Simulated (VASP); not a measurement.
# Ti5Zn (P-6m2) in VASP: single point with PBE

Aim: the single point of Ti5Zn with PBE.

Program: VASP 6.6.1. These are calculated values, not measurements. Logs are shortened: lines on timing, memory, paths and dates and some standing lists are left out, and cuts for length are marked.

## Step 1: The cell of the first run

The structure is hexagonal, space group P-6m2 (No. 187). Conventional cell: a = 2.918 Å, b = 2.918 Å, c = 13.921 Å, α = 90.00°, β = 90.00°, γ = 120.00°. Within 3.7 Å of Ti (site symmetry 3m) lie 9 Ti at 2.82 to 2.92 Å and 3 Zn at 2.88 Å. Ti (site symmetry 3m) has 12 Ti at 2.82 to 2.92 Å within 3.7 Å. Ti (site symmetry -6m2) has 12 Ti at 2.91 to 2.92 Å within 3.8 Å. Within 3.8 Å of Zn (site symmetry -6m2) lie 6 Ti at 2.88 Å and 6 Zn at 2.92 Å.

## Step 2: Single point, PBE

INCAR reads:

```
  PREC = Accurate
  ENCUT = 520
  EDIFF = 1E-7
  ISMEAR = 0
  SIGMA = 0.1
  LREAL = F
  LASPH = T
  NELM = 100
  ALGO = Normal
  ISIF = 2
  LWAVE = F
  LCHARG = F
  GGA = PE
  NBANDS = 45
```

KPOINTS reads:

```
Automatic mesh
0
Gamma
  15 15 4
```

POSCAR reads:

```
Ti5Zn
1.0
    2.9179484017      0.0000000000      0.0000000000
   -1.4589742008      2.5270174428      0.0000000000
    0.0000000000      0.0000000000     13.9205763776
Ti Zn
5 1
Direct
    0.3333333333      0.6666666667      0.0841037276
    0.6666666667      0.3333333333      0.2463421186
    0.3333333333      0.6666666667      0.4166666667
    0.6666666667      0.3333333333      0.5869912148
    0.3333333333      0.6666666667      0.7492296057
    0.6666666667      0.3333333333      0.9166666667
```

Potentials or basis: VASP PAW PBE potentials, release 64 (Ti_sv, Zn).

Command:

```sh
$ cat potpaw_PBE.64/Ti_sv/POTCAR potpaw_PBE.64/Zn/POTCAR > POTCAR
$ mpirun -np 1 vasp_std > vasp.out
```

OUTCAR:

```text
PREC = Accurate
   ENCUT = 520
   EDIFF = 1E-7
   ISMEAR = 0
   LREAL = F
   LASPH = T
   NELM = 100
   ISIF = 2
   GGA = PE

 ion  position               nearest neighbor table
   1  0.333  0.667  0.084-   2 2.82   2 2.82   2 2.82   6 2.88   6 2.88   6 2.88
   2  0.667  0.333  0.246-   1 2.82   1 2.82   1 2.82   3 2.91   3 2.91   3 2.91
   3  0.333  0.667  0.417-   4 2.91   2 2.91   4 2.91   2 2.91   4 2.91   2 2.91
   4  0.667  0.333  0.587-   5 2.82   5 2.82   5 2.82   3 2.91   3 2.91   3 2.91
   5  0.333  0.667  0.749-   4 2.82   4 2.82   4 2.82   6 2.88   6 2.88   6 2.88
   6  0.667  0.333  0.917-   1 2.88   1 2.88   1 2.88   5 2.88   5 2.88   5 2.88

  LATTYP: Found a hexagonal cell.
 ALAT       =     2.9179484017
 C/A-ratio  =     4.7706725621

  Lattice vectors:

 A1 = (   2.9179484017,   0.0000000000,   0.0000000000)
 A2 = (  -1.4589742008,   2.5270174428,   0.0000000000)
 A3 = (   0.0000000000,   0.0000000000,  13.9205763776)

Analysis of symmetry for initial positions (statically):
=====================================================================
 Subroutine PRICEL returns:
 Original cell was already a primitive cell.

 Routine SETGRP: Setting up the symmetry group for a
 hexagonal supercell.

 Subroutine GETGRP returns: Found 12 space group operations
 (whereof  6 operations were pure point group operations)
 out of a pool of 24 trial point group operations.

The static configuration has the point symmetry C_3v.
 The point group associated with its full space group is D_3h.

Analysis of symmetry for dynamics (positions and initial velocities):
=====================================================================
 Subroutine PRICEL returns:
 Original cell was already a primitive cell.

 Routine SETGRP: Setting up the symmetry group for a
 hexagonal supercell.

 Subroutine GETGRP returns: Found 12 space group operations
 (whereof  6 operations were pure point group operations)
 out of a pool of 24 trial point group operations.

The dynamic configuration has the point symmetry C_3v.
 The point group associated with its full space group is D_3h.

 Subroutine INISYM returns: Found 12 space group operations
 (whereof  6 operations are pure point group operations),
 and found     1 'primitive' translations

----------------------------------------------------------------------------------------

                                     Primitive cell

  volume of cell :     102.6462

  direct lattice vectors                    reciprocal lattice vectors
[... 95 lines left out ...]
   EDIFF  = 0.1E-06   stopping-criterion for ELM
   LREAL  =      F    real-space projection
   EDIFFG = 0.1E-05   stopping-criterion for IOM
   NSW    =      0    number of steps for IOM
   IBRION =     -1    ionic relax: 0-MD 1-quasi-New 2-CG
   NFREE  =      0    steps in history (QN), initial steepest desc. (CG)
   ISIF   =      2    stress and relaxation
   ISYM   =      2    0-nonsym 1-usesym 2-fastsym
   POTIM  = 0.5000    time-step for ionic-motion
   TEBEG  =    0.0;   TEEND  =   0.0 temperature during run
   PSTRESS=    0.0 pullay stress
   NELECT =      72.0000    total number of electrons
   NUPDOWN=      -1.0000    fix difference up-down
   EMIN   =  10.00;   EMAX   =-10.00  energy-range for DOS
   EFERMI =   0.00;   METHOD = LEGACY
   ISMEAR =     0;   SIGMA  =   0.10  broadening in eV -4-tet -1-fermi 0-gaus
   EFERMI_NEDOS =   21; number of points for ismear=-14 and -15
   IALGO  =     38    algorithm
   IMIX   =      4    mixing-type and parameters
     AMIX     =   0.40;   BMIX     =  1.00
     AMIX_MAG =   1.60;   BMIX_MAG =  1.00
  volume/ion in A,a.u.               =      17.11       115.45
  Fermi-wavevector in a.u.,A,eV,Ry     =   1.454581  2.748760 28.787295  2.115807
  Thomas-Fermi vector in A             =   2.571715
   LORBIT       =      0    0 simple, 1 ext, 2 COOP (PROOUT), +10 PAW based schemes
   GGA     = PE    functional components
   LHFCALC =     F    Hartree Fock is set to
   AEXX    =    0.0000 exact exchange contribution
   IVDW    =     0    specifies the selected vdW correction
   LEPSILON=     F    determine dielectric tensor
   LRPA    =     F    only Hartree local field effects (RPA)
 non-spin polarized calculation
 Gauss-broadening in eV      SIGMA  =   0.10
  energy-cutoff  :      520.00
  volume of cell :      102.65
 maximum number of plane-waves:      2824
 NGX is ok and might be reduce to    24
   NGX = 11   NGY = 11   NGZ = 51

 number of electron      71.9999993 magnetization

 Free energy of the ion-electron system (eV)
  ---------------------------------------------------
  ext. energy  EPLUGINS =         0.00000000
  ---------------------------------------------------
  free energy    TOTEN  =       -40.32722342 eV

  energy without entropy =      -40.30120657  energy(sigma->0) =      -40.31421500

 E-fermi :   7.3547     XC(G=0): -11.4697

 val. band max:        7.3448058301   @ k =   0.3333   0.3333   0.5000
 cond. band min:       7.3648812986   @ k =   0.4667   0.0000   0.2500
 fundamental gap:      0.0200754685
 Fermi energy:         7.3547205891

 k-point     1 :       0.0000    0.0000    0.0000
  band No.  band energies     occupation
      1     -49.4466      2.00000
      2     -49.4360      2.00000
      3     -49.3959      2.00000
      4     -49.3398      2.00000
      5     -49.3186      2.00000
      6     -25.9901      2.00000
[... 1141 lines left out ...]
     44       9.0747      0.00000
     45       9.6970      0.00000

 [... further k-points ...]
[... 5 lines left out ...]
  --------------------------------------------------------------------------------------
  -------------------------------------------------------------------------------------
  Total       -0.1182958     -0.1182958     -0.0983566     -0.0000000      0.0000000      0.0000000
  in kB       -1.8464474     -1.8464474     -1.5352214     -0.0000000      0.0000000      0.0000000
  external PRESSURE =      -1.7427054 kB  Pullay stress =       0.0000000 kB

 VOLUME and BASIS-vectors are now :
 -----------------------------------------------------------------------------
  energy-cutoff  :      520.00
  volume of cell :      102.65
      direct lattice vectors                 reciprocal lattice vectors
     2.917948402  0.000000000  0.000000000     0.342706540  0.197861713  0.000000000
    -1.458974201  2.527017443  0.000000000     0.000000000  0.395723426  0.000000000
     0.000000000  0.000000000 13.920576378     0.000000000  0.000000000  0.071836106

 POSITION                                       TOTAL-FORCE (eV/Angst)
 -----------------------------------------------------------------------------------
     -0.00000      1.68468      1.17077        -0.000000      0.000000      0.016627
      1.45897      0.84234      3.42922         0.000000      0.000000      0.000979
     -0.00000      1.68468      5.80024         0.000000     -0.000000      0.000000
      1.45897      0.84234      8.17126         0.000000      0.000000     -0.000979
     -0.00000      1.68468     10.42971        -0.000000      0.000000     -0.016627
      1.45897      0.84234     12.76053         0.000000     -0.000000      0.000000
 -----------------------------------------------------------------------------------
    total drift:                                0.000001     -0.000000      0.000003

  FREE ENERGIE OF THE ION-ELECTRON SYSTEM (eV)
  ---------------------------------------------------
  free  energy   TOTEN  =       -40.3272234241 eV

  energy  without entropy=      -40.3012065707  energy(sigma->0) =      -40.31421500
```

OSZICAR:

```text
N       E                     dE             d eps       ncg     rms          rms(c)
DAV:   1     0.921954486544E+03    0.92195E+03   -0.36211E+04  7338   0.208E+03
DAV:   2     0.812706084747E+02   -0.84068E+03   -0.82725E+03  7290   0.604E+02
DAV:   3    -0.301306031919E+02   -0.11140E+03   -0.10754E+03 10770   0.190E+02
[... 11 lines left out ...]
DAV:  15    -0.403272139655E+02    0.17017E-03   -0.51239E-04 10589   0.193E-01    0.475E-02
DAV:  16    -0.403272217275E+02   -0.77620E-05   -0.14431E-04 10412   0.966E-02    0.874E-03
DAV:  17    -0.403272237617E+02   -0.20342E-05   -0.22252E-05  9528   0.374E-02    0.440E-03
DAV:  18    -0.403272234357E+02    0.32602E-06   -0.12997E-06  9823   0.899E-03    0.158E-03
DAV:  19    -0.403272234241E+02    0.11576E-07   -0.12287E-07  5311   0.322E-03
   1 F= -.40327223E+02 E0= -.40314215E+02  d E =-.260169E-01
```

It took 4.6 min on 1 thread of Intel Xeon Platinum 8488C (Sapphire Rapids), shared host; peak memory 0.43 GiB.

Results:

```
Free energy            : -40.3272 eV
Pressure               : -0.2 GPa
Largest force          : 0.017 eV/Å
Band gap on the k mesh : zero (bands 36 and 37 overlap by 1.15 eV)
```

Forces in eV/Å, atoms in the order of the input:
```
Ti   0.000  0.000  0.017
Ti   0.000  0.000  0.001
Ti   0.000  0.000  0.000
Ti   0.000  0.000 -0.001
Ti   0.000  0.000 -0.017
Zn   0.000  0.000  0.000
```

Levels at points of the mesh, in eV from the Fermi level:
| k point | band 32 | band 33 | band 34 | band 35 | band 36 | band 37 | band 38 | band 39 | band 40 | band 41 |
| --- | --- | --- | --- | --- | --- | --- | --- | --- | --- | --- |
| (0.00, 0.00, 0.00) | -0.58 | 0.21 | 0.31 | 0.74 | 0.74 | 0.75 | 0.75 | 0.75 | 0.83 | 0.84 |
| (0.00, 0.00, 0.50) | -0.51 | 0.17 | 0.24 | 0.72 | 0.73 | 0.73 | 0.75 | 0.75 | 0.83 | 0.86 |
